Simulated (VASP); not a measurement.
# ZrIn3 (I4/mmm) in VASP: further runs

The runs below take ZrIn3 through single point, with PBE.

All numbers are computed with VASP 6.6.1; they aren't measurements. Logs are shortened: lines on timing, memory, paths and dates and some standing lists are left out, and cuts for length are marked.

## Step 1: Starting point

The structure is tetragonal, space group I4/mmm (No. 139). Conventional cell: a = 4.263 Å, b = 4.263 Å, c = 9.870 Å, α = 90.00°, β = 90.00°, γ = 90.00°. In (site symmetry 4/mmm) has 4 Zr at 3.01 Å and 8 In at 3.26 Å as nearest neighbours. Around In (site symmetry -4m2) lie 8 In at 3.01 to 3.26 Å and 4 Zr at 3.26 Å. Zr (site symmetry 4/mmm) has 12 In at 3.01 to 3.26 Å as nearest neighbours.

The cell comes from a database or a generator and needn't be the stable form of this composition.

## Step 2: Single point, PBE

Input file INCAR:

```
ADDGRID = False
ALGO = Normal
EDIFF = 1E-6
ENCUT = 400
GGA = PE
ISIF = 2
ISMEAR = 1
LASPH = True
LCHARG = False
LREAL = False
LWAVE = False
NELM = 100
PREC = Accurate
SIGMA = 0.2
```

Input file KPOINTS:

```
k-points
0
Gamma
  11 11 11
```

Input file POSCAR:

```
ZrIn3
1.0
   -2.1315156524      2.1315156524      4.9351089077
    2.1315156524     -2.1315156524      4.9351089077
    2.1315156524      2.1315156524     -4.9351089077
In Zr
3 1
Direct
    0.5000000000      0.5000000000      0.0000000000
    0.7500000000      0.2500000000      0.5000000000
    0.2500000000      0.7500000000      0.5000000000
    0.0000000000      0.0000000000      0.0000000000
```

Potentials or basis: VASP PAW PBE potentials, release 64 (In, Zr_sv).

Command:

```sh
$ cat potpaw_PBE.64/In/POTCAR potpaw_PBE.64/Zr_sv/POTCAR > POTCAR
$ mpirun -np 1 vasp_std > vasp.out
```

OUTCAR:

```text
EDIFF = 1E-6
   ENCUT = 400
   GGA = PE
   ISIF = 2
   ISMEAR = 1
   LASPH = True
   LREAL = False
   NELM = 100
   PREC = Accurate

 Found    126 irreducible k-points:

 Following reciprocal coordinates:
            Coordinates               Weight
  0.000000  0.000000  0.000000      1.000000
  0.090909  0.000000 -0.000000      8.000000
  0.181818  0.000000  0.000000      8.000000
  0.272727  0.000000 -0.000000      8.000000
  0.363636 -0.000000  0.000000      8.000000
  0.454545 -0.000000  0.000000      8.000000
   k-points           NKPTS =    126   k-points in BZ     NKDIM =    126   number of bands    NBANDS=     14
   number of dos      NEDOS =    301   number of ions     NIONS =      4
   total plane-waves  NPLWV =  64000
   dimension x,y,z NGX =    40 NGY =   40 NGZ =   40
   dimension x,y,z NGXF=    80 NGYF=   80 NGZF=   80
   ions per type =               3   1
   NGX,Y,Z   is equivalent  to a cutoff of  11.50, 11.50, 11.50 a.u.
   NGXF,Y,Z  is equivalent  to a cutoff of  23.00, 23.00, 23.00 a.u.
 SYSTEM =  unknown system
   PREC   = accura    normal or accurate (medium, high low for compatibility)
   ISTART =      0    job   : 0-new  1-cont  2-samecut
   ICHARG =      2    charge: 1-file 2-atom 10-const
   ISPIN  =      1    spin polarized calculation?
   LNONCOLLINEAR =      F non collinear calculations
   LSORBIT =      F    spin-orbit coupling
   LASPH  =      T    aspherical Exc in radial PAW
   ENCUT  =  400.0 eV  29.40 Ry    5.42 a.u.   9.43  9.43  9.43*2*pi/ulx,y,z
   NELM   =    100;   NELMIN=  2; NELMDL= -5     # of ELM steps
   EDIFF  = 0.1E-05   stopping-criterion for ELM
   LREAL  =      F    real-space projection
   EDIFFG = 0.1E-04   stopping-criterion for IOM
   NSW    =      0    number of steps for IOM
   IBRION =     -1    ionic relax: 0-MD 1-quasi-New 2-CG
   NFREE  =      0    steps in history (QN), initial steepest desc. (CG)
   ISIF   =      2    stress and relaxation
   ISYM   =      2    0-nonsym 1-usesym 2-fastsym
   POTIM  = 0.5000    time-step for ionic-motion
   TEBEG  =    0.0;   TEEND  =   0.0 temperature during run
   PSTRESS=    0.0 pullay stress
   NELECT =      21.0000    total number of electrons
   NUPDOWN=      -1.0000    fix difference up-down
   EMIN   =  10.00;   EMAX   =-10.00  energy-range for DOS
   EFERMI =   0.00;   METHOD = LEGACY
   ISMEAR =     1;   SIGMA  =   0.20  broadening in eV -4-tet -1-fermi 0-gaus
   EFERMI_NEDOS =   21; number of points for ismear=-14 and -15
   IALGO  =     38    algorithm
   IMIX   =      4    mixing-type and parameters
     AMIX     =   0.40;   BMIX     =  1.00
     AMIX_MAG =   1.60;   BMIX_MAG =  1.00
  volume/ion in A,a.u.               =      22.42       151.31
  Fermi-wavevector in a.u.,A,eV,Ry     =   1.009028  1.906787 13.852609  1.018138
  Thomas-Fermi vector in A             =   2.141931
   LORBIT       =      0    0 simple, 1 ext, 2 COOP (PROOUT), +10 PAW based schemes
   GGA     = PE    functional components
   LHFCALC =     F    Hartree Fock is set to
   AEXX    =    0.0000 exact exchange contribution
   IVDW    =     0    specifies the selected vdW correction
   LEPSILON=     F    determine dielectric tensor
   LRPA    =     F    only Hartree local field effects (RPA)
 non-spin polarized calculation
 Methfessel and Paxton  Order N= 1 SIGMA  =   0.20
  energy-cutoff  :      400.00
  volume of cell :       89.69
 maximum number of plane-waves:      1644
 NGX is ok and might be reduce to    40
   NGX = 19   NGY = 19   NGZ = 19

 number of electron      21.0000000 magnetization

 Free energy of the ion-electron system (eV)
  ---------------------------------------------------
  ext. energy  EPLUGINS =         0.00000000
  ---------------------------------------------------
  free energy    TOTEN  =       -17.06039335 eV

  energy without entropy =      -17.06244506  energy(sigma->0) =      -17.06107725

 E-fermi :   6.9849     XC(G=0): -10.6531

 val. band max:        6.9818726441   @ k =  -0.4545  -0.4545   0.2727
 cond. band min:       6.9884355109   @ k =  -0.3636   0.4545   0.2727
 fundamental gap:      0.0065628668
 Fermi energy:         6.9848843782

 k-point     1 :       0.0000    0.0000    0.0000
  band No.  band energies     occupation
      1     -42.0563      2.00000
      2     -20.1263      2.00000
      3     -20.1263      2.00000
      4     -20.0541      2.00000
      5      -2.6210      2.00000
      6       3.3301      2.00000
      7       4.4388      2.00000
      8       5.8233      2.00000
      9       5.8233      2.00000
     10       5.8696      2.00000
     11       7.0917      0.22330
     12       8.4221     -0.00000
     13       8.9667     -0.00000
     14       8.9667     -0.00000

 k-point     2 :       0.0909    0.0000   -0.0000
  band No.  band energies     occupation
      1     -42.0563      2.00000
      2     -20.1288      2.00000
      3     -20.1249      2.00000
      4     -20.0538      2.00000
      5      -2.5289      2.00000
      6       3.1965      2.00000
      7       4.5388      2.00000
      8       5.2710      2.00000
      9       5.8032      2.00000
     10       5.8942      2.00000
     11       7.7277     -0.00000
     12       7.8356     -0.00000
     13       8.6703     -0.00000
     14       9.6255     -0.00000

 k-point     3 :       0.1818    0.0000    0.0000
  band No.  band energies     occupation
      1     -42.0561      2.00000
      2     -20.1354      2.00000
      3     -20.1212      2.00000
      4     -20.0530      2.00000
      5      -2.2544      2.00000
      6       2.8981      2.00000
      7       4.0589      2.00000
      8       5.0724      2.00000
      9       5.7009      2.00000
     10       6.0760      2.00000
     11       7.2100     -0.06745
     12       8.1183     -0.00000
     13       8.8363     -0.00000
     14       9.4844     -0.00000

 k-point     4 :       0.2727    0.0000   -0.0000
  band No.  band energies     occupation
      1     -42.0559      2.00000
      2     -20.1440      2.00000
      3     -20.1163      2.00000
      4     -20.0521      2.00000
      5      -1.8037      2.00000
      6       2.3359      2.00000
      7       3.4627      2.00000
      8       4.7362      2.00000
      9       6.0063      2.00000
     10       6.1784      2.00000
     11       6.9354      1.40475
     12       8.1178     -0.00000
     13       9.1355     -0.00000
     14       9.6908     -0.00000

 k-point     5 :       0.3636   -0.0000    0.0000
  band No.  band energies     occupation
      1     -42.0557      2.00000
      2     -20.1520      2.00000
      3     -20.1118      2.00000
      4     -20.0512      2.00000
      5      -1.1885      2.00000
      6       1.4410      2.00000
      7       3.3167      2.00000
      8       4.2045      2.00000
      9       6.0016      2.00000
     10       6.4045      2.00032
     11       7.1749     -0.03822
     12       8.3720     -0.00000
     13       9.2778     -0.00000
     14       9.9314     -0.00000

 k-point     6 :       0.4545   -0.0000    0.0000
  band No.  band energies     occupation
      1     -42.0556      2.00000
      2     -20.1568      2.00000
      3     -20.1091      2.00000
      4     -20.0507      2.00000
      5      -0.4350      2.00000
      6       0.4962      2.00000
      7       3.4367      2.00000
      8       3.7495      2.00000
      9       5.8523      2.00000
     10       6.6191      2.02668
     11       7.4807     -0.00254
     12       8.6756     -0.00000
     13       9.5143     -0.00000
     14       9.6717     -0.00000

 [... further k-points ...]

------------------------ aborting loop because EDIFF is reached ----------------------------------------

  FORCE on cell =-STRESS in cart. coord.  units (eV):
  Direction    XX          YY          ZZ          XY          YZ          ZX
  --------------------------------------------------------------------------------------
  -------------------------------------------------------------------------------------
  Total        1.0776925      1.0776925      1.1011066      0.0000000      0.0000000     -0.0000000
  in kB       19.2518147     19.2518147     19.6700814      0.0000000      0.0000000     -0.0000000
  external PRESSURE =      19.3912369 kB  Pullay stress =       0.0000000 kB

 VOLUME and BASIS-vectors are now :
 -----------------------------------------------------------------------------
  energy-cutoff  :      400.00
  volume of cell :       89.69
      direct lattice vectors                 reciprocal lattice vectors
    -2.131515652  2.131515652  4.935108908     0.000000000  0.234574867  0.101314887
     2.131515652 -2.131515652  4.935108908     0.234574867  0.000000000  0.101314887
     2.131515652  2.131515652 -4.935108908     0.234574867  0.234574867  0.000000000

 POSITION                                       TOTAL-FORCE (eV/Angst)
 -----------------------------------------------------------------------------------
      0.00000      0.00000      4.93511        -0.000000     -0.000000      0.000000
      0.00000      2.13152      2.46755        -0.000000      0.000000     -0.000000
      2.13152      0.00000      2.46755         0.000000      0.000000     -0.000000
      0.00000      0.00000      0.00000        -0.000000     -0.000000      0.000000
 -----------------------------------------------------------------------------------
    total drift:                               -0.000000     -0.000000      0.000000

  FREE ENERGIE OF THE ION-ELECTRON SYSTEM (eV)
  ---------------------------------------------------
  free  energy   TOTEN  =       -17.0603933517 eV

  energy  without entropy=      -17.0624450579  energy(sigma->0) =      -17.06107725
```

It took 78 s on 1 thread of Intel Xeon 6975P-C (Granite Rapids), shared host; peak memory 0.31 GiB.

The run converged, but some of its settings lie outside the range that counts as converged, so its numbers aren't taken as properties of the crystal.

Results:

- Free energy: -17.0604 eV
- Pressure: 1.9 GPa
- Band gap on the k mesh: none (metal or under the smearing width)

## Step 3: Single point, PBE

Edit INCAR of step 2 so:

```diff
@@ -13,2 +13,2 @@
 PREC = Accurate
-SIGMA = 0.2
+SIGMA = 0.4
```

KPOINTS is that of step 2.

POSCAR is that of step 2.

Potentials or basis: VASP PAW PBE potentials, release 64 (In, Zr_sv).

Command:

```sh
$ cat potpaw_PBE.64/In/POTCAR potpaw_PBE.64/Zr_sv/POTCAR > POTCAR
$ mpirun -np 1 vasp_std > vasp.out
```

It took 65 s on 1 thread of Intel Xeon 6975P-C (Granite Rapids), shared host; peak memory 0.32 GiB.

The run converged, but some of its settings lie outside the range that counts as converged, so its numbers aren't taken as properties of the crystal.

Results:

| Property | Result |
| --- | --- |
| Free energy | -17.0572 eV |
| Pressure | 1.9 GPa |
| Band gap on the k mesh | none (metal or under the smearing width) |

## Step 4: The reference run

An earlier run on the cell as given: functional PBE; potentials or basis VASP PAW PBE potentials, release 64 (In_d, Zr_sv); cutoff 520 eV; k mesh 9 × 9 × 9; occupations fermi-dirac, width 0.05 eV; no spin polarisation.

* Pressure: 1.6 GPa
* Band gap on the k mesh: none (metal or under the smearing width)
